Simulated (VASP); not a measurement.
# SmZn2: molecular dynamics, part 4 of 4

Wanted: temperature and structure of SmZn2 along a short trajectory. The start is a cell from a database of measured crystal structures.

VASP 6.6.1; PBEsol, 4f electrons in the core; plane waves and PAW (Sm_3, Zn).

Still holding for the runs below: The data set Sm_3 holds the 4f electrons frozen in the core, so no f bands or f moments appear.

So far. Step 2 (Relax the host): The run ended after 19 ionic steps, 0.109 eV below its first step, once forces and stress met EDIFFG = -0.02. Step 3 (Relax the host again, on a new basis): The run ended after 2 ionic steps, 0.000 eV below its first step, once forces and stress met EDIFFG = -0.02.

## Step 4: Molecular dynamics (continued)

From OUTCAR (step 4):

```text
 Found      8 irreducible k-points:

   k-points           NKPTS =      8   k-points in BZ     NKDIM =      8   number of bands    NBANDS=    173

   dimension x,y,z NGX =    28 NGY =   32 NGZ =   42
   dimension x,y,z NGXF=    56 NGYF=   64 NGZF=   84

   ENCUT  =  240.0 eV  17.64 Ry    4.20 a.u.   9.22 10.73 14.15*2*pi/ulx,y,z

   NELECT =     280.0000    total number of electrons

 E-fermi :   3.0748

 k-point     1 :       0.0000    0.0000    0.0000
  band No.  band energies     occupation
    ...
    138       2.7253      1.87444
    139       2.8548      1.69143
    140       2.8879      1.61856
    141       2.9969      1.29242
    142       3.0849      0.96106
    143       3.3690      0.18641
    144       3.4163      0.13306
    145       3.5909      0.03626
    146       3.7125      0.01432
    147       4.0981      0.00073
    ...

 k-point     2 :       0.5000   -0.0000    0.0000
  band No.  band energies     occupation
    ...
    137       2.6478      1.92900
    138       2.8001      1.78650
    139       2.9450      1.46379
    140       3.0148      1.22811
    141       3.1673      0.65677
    142       3.3047      0.28910
    143       3.5091      0.06724
    144       3.5250      0.05965
    145       3.7437      0.01126
    146       3.7541      0.01040
    ...

  Total      -15.3190904    -12.0685611    -13.5993249     -0.1531820     -0.3741242      0.5235906
  in kB      -51.8787284    -40.8706776    -46.0546719     -0.5187570     -1.2669871      1.7731610
  external PRESSURE =     -46.2680260 kB  Pullay stress =       0.0000000 kB

  energy-cutoff  :      240.00
  volume of cell :      473.10
      direct lattice vectors                 reciprocal lattice vectors
     0.000000000  0.000000000  7.302933913     0.111284944  0.069354832  0.136931268
     4.492970746 -7.209303039  0.000000000     0.111284944 -0.069354832  0.000000000
     4.492970746  7.209303039 -7.302933913     0.111284944  0.069354832  0.000000000

 POSITION                                       TOTAL-FORCE (eV/Angst)
 -----------------------------------------------------------------------------------
      2.37934      1.52376     -0.57474        -0.409194     -0.260349      0.970833
      4.40316      5.16538     -3.91781         1.020079      1.670916     -0.014169
      4.59724     -1.66218      3.08044        -0.263319     -0.255532      1.297020
      6.53854      2.06317     -0.31797         0.285819     -1.325444      0.150860
      4.72091     -5.26224      4.22534        -1.198245     -0.982496     -0.906947
      6.75763     -2.01833      0.49741        -0.357568      1.739829     -0.429999
      2.36854     -1.92152      0.14826        -1.180383      1.421988      0.415022
      4.40245      1.89332     -3.30308         0.828494     -1.380126      0.072557
      2.17090      0.43191      2.36942         0.118579     -0.067115      0.038140
      4.01294      3.84445     -1.23281         2.619349      0.494339      0.809284
      4.47643     -3.34220     -0.98007        -0.132875      0.161785      0.287159
      6.69736      0.99427     -4.86801         0.818745     -0.941714      0.040804
      2.52906      3.40407      2.72229        -2.769396     -0.626292     -0.217790
      4.37659      6.72671     -1.42320         0.424824     -0.147382      1.048433
      4.58066     -0.39679     -1.14847         0.515332     -0.341740     -0.323794
      2.32427     -3.67997      2.32940        -0.191825     -0.515053      0.989344
      4.70264     -4.16923      1.57176        -0.163902      0.040893     -0.969697
      6.82203     -0.20858     -2.61997        -0.648805     -0.053202      0.141811
      2.22303     -0.73019      4.68543         0.192011      0.707630      0.003895
      4.21711      3.03351      1.18218         1.172598      0.127751     -0.299160
      4.55078     -6.64319      0.99132        -0.498118     -0.528311      0.176819
      6.48369     -3.24065     -2.18443        -0.144476      0.981533     -1.268624
      2.18094     -3.22550      4.94148         0.254669     -0.032760     -1.075875
      4.53097      0.49483      1.33948        -0.305076      0.121671     -0.964741
 -----------------------------------------------------------------------------------
    total drift:                               -0.012683      0.010821     -0.028815

  FREE ENERGIE OF THE ION-ELECTRON SYSTEM (eV)
  ---------------------------------------------------
  free  energy   TOTEN  =       -70.7668893365 eV

  energy  without entropy=      -69.8575197801  energy(sigma->0) =      -70.31220456

[... 7 further parts left out ...]
```

The trajectory, sampled:

| time (fs) | T (K) | potential (meV/atom) |
| --- | --- | --- |
| 2.0 | 307 | 0.0 |
| 26.0 | 343 | 12.6 |
| 50.0 | 360 | 41.5 |
| 74.0 | 528 | 63.7 |
| 98.0 | 561 | 83.6 |
| 122.0 | 707 | 111.9 |
| 146.0 | 734 | 142.9 |
| 170.0 | 748 | 175.6 |
| 192.0 | 940 | 190.1 |
| 216.0 | 1023 | 177.1 |
| 240.0 | 1072 | 172.1 |
| 264.0 | 1170 | 182.7 |
| 288.0 | 1296 | 164.5 |
| 312.0 | 1340 | 152.6 |
| 336.0 | 1388 | 163.6 |
| 360.0 | 1443 | 177.7 |

Mean square displacement at the end: Sm 0.091 Å², Zn 0.12 Å².

Positions (Å) and forces (eV/Å) at 360.0 fs:

```xyz
24
Lattice="0.000 0.000 7.303 4.493 -7.209 0.000 4.493 7.209 -7.303" Properties=species:S:1:pos:R:3:forces:R:3 pbc="T T T"
Sm    2.379    1.524   -0.575   -0.409   -0.260    0.971
Sm    4.403    5.165   -3.918    1.020    1.671   -0.014
Sm    4.597   -1.662    3.080   -0.263   -0.256    1.297
Sm    6.539    2.063   -0.318    0.286   -1.325    0.151
Sm    4.721   -5.262    4.225   -1.198   -0.982   -0.907
Sm    6.758   -2.018    0.497   -0.358    1.740   -0.430
Sm    2.369   -1.922    0.148   -1.180    1.422    0.415
Sm    4.402    1.893   -3.303    0.828   -1.380    0.073
Zn    2.171    0.432    2.369    0.119   -0.067    0.038
Zn    4.013    3.844   -1.233    2.619    0.494    0.809
Zn    4.476   -3.342   -0.980   -0.133    0.162    0.287
Zn    6.697    0.994   -4.868    0.819   -0.942    0.041
Zn    2.529    3.404    2.722   -2.769   -0.626   -0.218
Zn    4.377    6.727   -1.423    0.425   -0.147    1.048
Zn    4.581   -0.397   -1.148    0.515   -0.342   -0.324
Zn    2.324   -3.680    2.329   -0.192   -0.515    0.989
Zn    4.703   -4.169    1.572   -0.164    0.041   -0.970
Zn    6.822   -0.209   -2.620   -0.649   -0.053    0.142
Zn    2.223   -0.730    4.685    0.192    0.708    0.004
Zn    4.217    3.034    1.182    1.173    0.128   -0.299
Zn    4.551   -6.643    0.991   -0.498   -0.528    0.177
Zn    6.484   -3.241   -2.184   -0.144    0.982   -1.269
Zn    2.181   -3.226    4.941    0.255   -0.033   -1.076
Zn    4.531    0.495    1.339   -0.305    0.122   -0.965
```

This step gave:

| Property | Result |
| --- | --- |
| electronic cycles | 734 |
| electrons | 280 |
| mean temperature over the second half | 1192 K |
| mean potential energy over the second half | -2.954 eV/atom |

Second half of the stage. The pair distribution g(r) by r; read off at these points:

| r (Å) | Zn-Zn | Zn-Sm | Sm-Sm |
| --- | --- | --- | --- |
| 0.04 | 0 | 0 | 0 |
| 0.21 | 0 | 0 | 0 |
| 0.47 | 0 | 0 | 0 |
| 0.64 | 0 | 0 | 0 |
| 0.90 | 0 | 0 | 0 |
| 1.07 | 0 | 0 | 0 |
| 1.24 | 0 | 0 | 0 |
| 1.50 | 0 | 0 | 0 |
| 1.67 | 0 | 0 | 0 |
| 1.84 | 0 | 0 | 0 |
| 2.10 | 0 | 0 | 0 |
| 2.27 | 1.06 | 0 | 0 |
| 2.53 | 2.77 | 0.072 | 0 |
| 2.61 | 3.41 | 0.284 | 0 |
| 2.70 | 1.79 | 0.957 | 0 |
| 2.87 | 0.943 | 3.62 | 0 |
| 3.13 | 0.444 | 5.28 | 0 |
| 3.30 | 0.252 | 2.01 | 0.588 |
| 3.47 | 0.161 | 1.15 | 1.41 |
| 3.73 | 0.452 | 0.666 | 1.74 |
| 3.90 | 0.729 | 0.241 | 0.902 |
| 4.16 | 1.17 | 0.152 | 1.06 |
| 4.24 | 1.59 | 0.146 | 0.737 |
| 4.33 | 1.34 | 0.214 | 0.488 |
| 4.50 | 1.50 | 0.198 | 0.836 |
| 4.76 | 1.39 | 0.283 | 1.01 |
| 4.93 | 1.30 | 0.471 | 0.81 |
| 5.10 | 1.14 | 0.941 | 0.51 |
| 5.36 | 1.08 | 1.52 | 1.77 |
| 5.53 | 1.04 | 1.64 | 1.89 |
| 5.70 | 1.16 | 1.35 | 2.39 |
| 5.79 | 0.888 | 1.08 | 2.30 |
| 5.96 | 0.78 | 1.06 | 1.55 |

From every step, with the plain mean of all displacements taken off; figures from the saved frames alone differ a little. Table of mean square displacement by time:

| time (fs) | Sm (Å²) | Zn (Å²) |
| --- | --- | --- |
| 10 | 6.0e-4 | 9.0e-4 |
| 20 | 0.00275 | 0.0039 |
| 30 | 0.0064 | 0.0085 |
| 40 | 0.0122 | 0.0148 |
| 50 | 0.0208 | 0.0222 |
| 60 | 0.0316 | 0.0299 |
| 70 | 0.0449 | 0.0379 |
| 80 | 0.0599 | 0.0464 |
| 90 | 0.0754 | 0.0556 |
| 100 | 0.0915 | 0.0658 |
| 110 | 0.108 | 0.0772 |
| 120 | 0.124 | 0.0892 |
| 130 | 0.141 | 0.101 |
| 140 | 0.159 | 0.112 |
| 150 | 0.177 | 0.122 |
| 160 | 0.195 | 0.130 |
| 170 | 0.211 | 0.137 |
| 180 | 0.222 | 0.143 |
| 190 | 0.228 | 0.149 |
| 200 | 0.227 | 0.156 |
| 210 | 0.22 | 0.164 |
| 220 | 0.208 | 0.173 |
| 230 | 0.193 | 0.182 |
| 240 | 0.177 | 0.19 |
| 250 | 0.160 | 0.196 |
| 260 | 0.143 | 0.200 |
| 270 | 0.127 | 0.199 |
| 280 | 0.113 | 0.194 |
| 290 | 0.102 | 0.185 |
| 300 | 0.0943 | 0.176 |
| 310 | 0.0895 | 0.166 |
| 320 | 0.0874 | 0.155 |
| 330 | 0.0873 | 0.144 |
| 340 | 0.0888 | 0.133 |
| 350 | 0.0912 | 0.123 |

## Step 5: Results

| Item | Value |
| --- | --- |
| stage 1 (rescale, 300 to 1500 K) | mean temperature over the second half 1192 K |

What this shows: Over the second half of the last stage the temperature averages 1192 K, against a target of 1500 K at its end. The stage lasts 358 fs, and over its second half the mean square displacements average 0.14 Å² for Sm and 0.17 Å² for Zn. In the last stage all atoms vibrate about fixed places. The run is short and the cell small, so averages carry sampling noise and a crystal can overheat past its melting point. The last stage changes its temperature on the way, so its averages belong to no one temperature. Pair distances beyond half the cell's width count periodic images.

Run times and hardware (VASP, PBEsol, SmZn2), all on 4 MPI ranks of Intel Xeon 6975P-C (Granite Rapids), shared host:

| run | atoms | k-mesh | cutoff | runs | wall time |
| --- | --- | --- | --- | --- | --- |
| cell relaxation | 6 | 6×6×6 | 360 eV | 2 | 25 s to 3 min each |
| dynamics of 180 steps | 24 | 2×2×2 | 240 eV | 1 | 21 min |

[Lines on the potential files, build, host, timing and source positions are cut from VASP's logs without a mark.]

[Logs are printed without paths, hosts, clocks, repeated set-up lines and the standing remarks that a program may print on its own settings, such as how far it seeks lower states.]

[Hosts, paths, dates, database ids (printed as entryN), source tags and the programs' standing remarks are cut or masked in the printed files.]

[Runs that stopped without an error message from VASP are left out.]
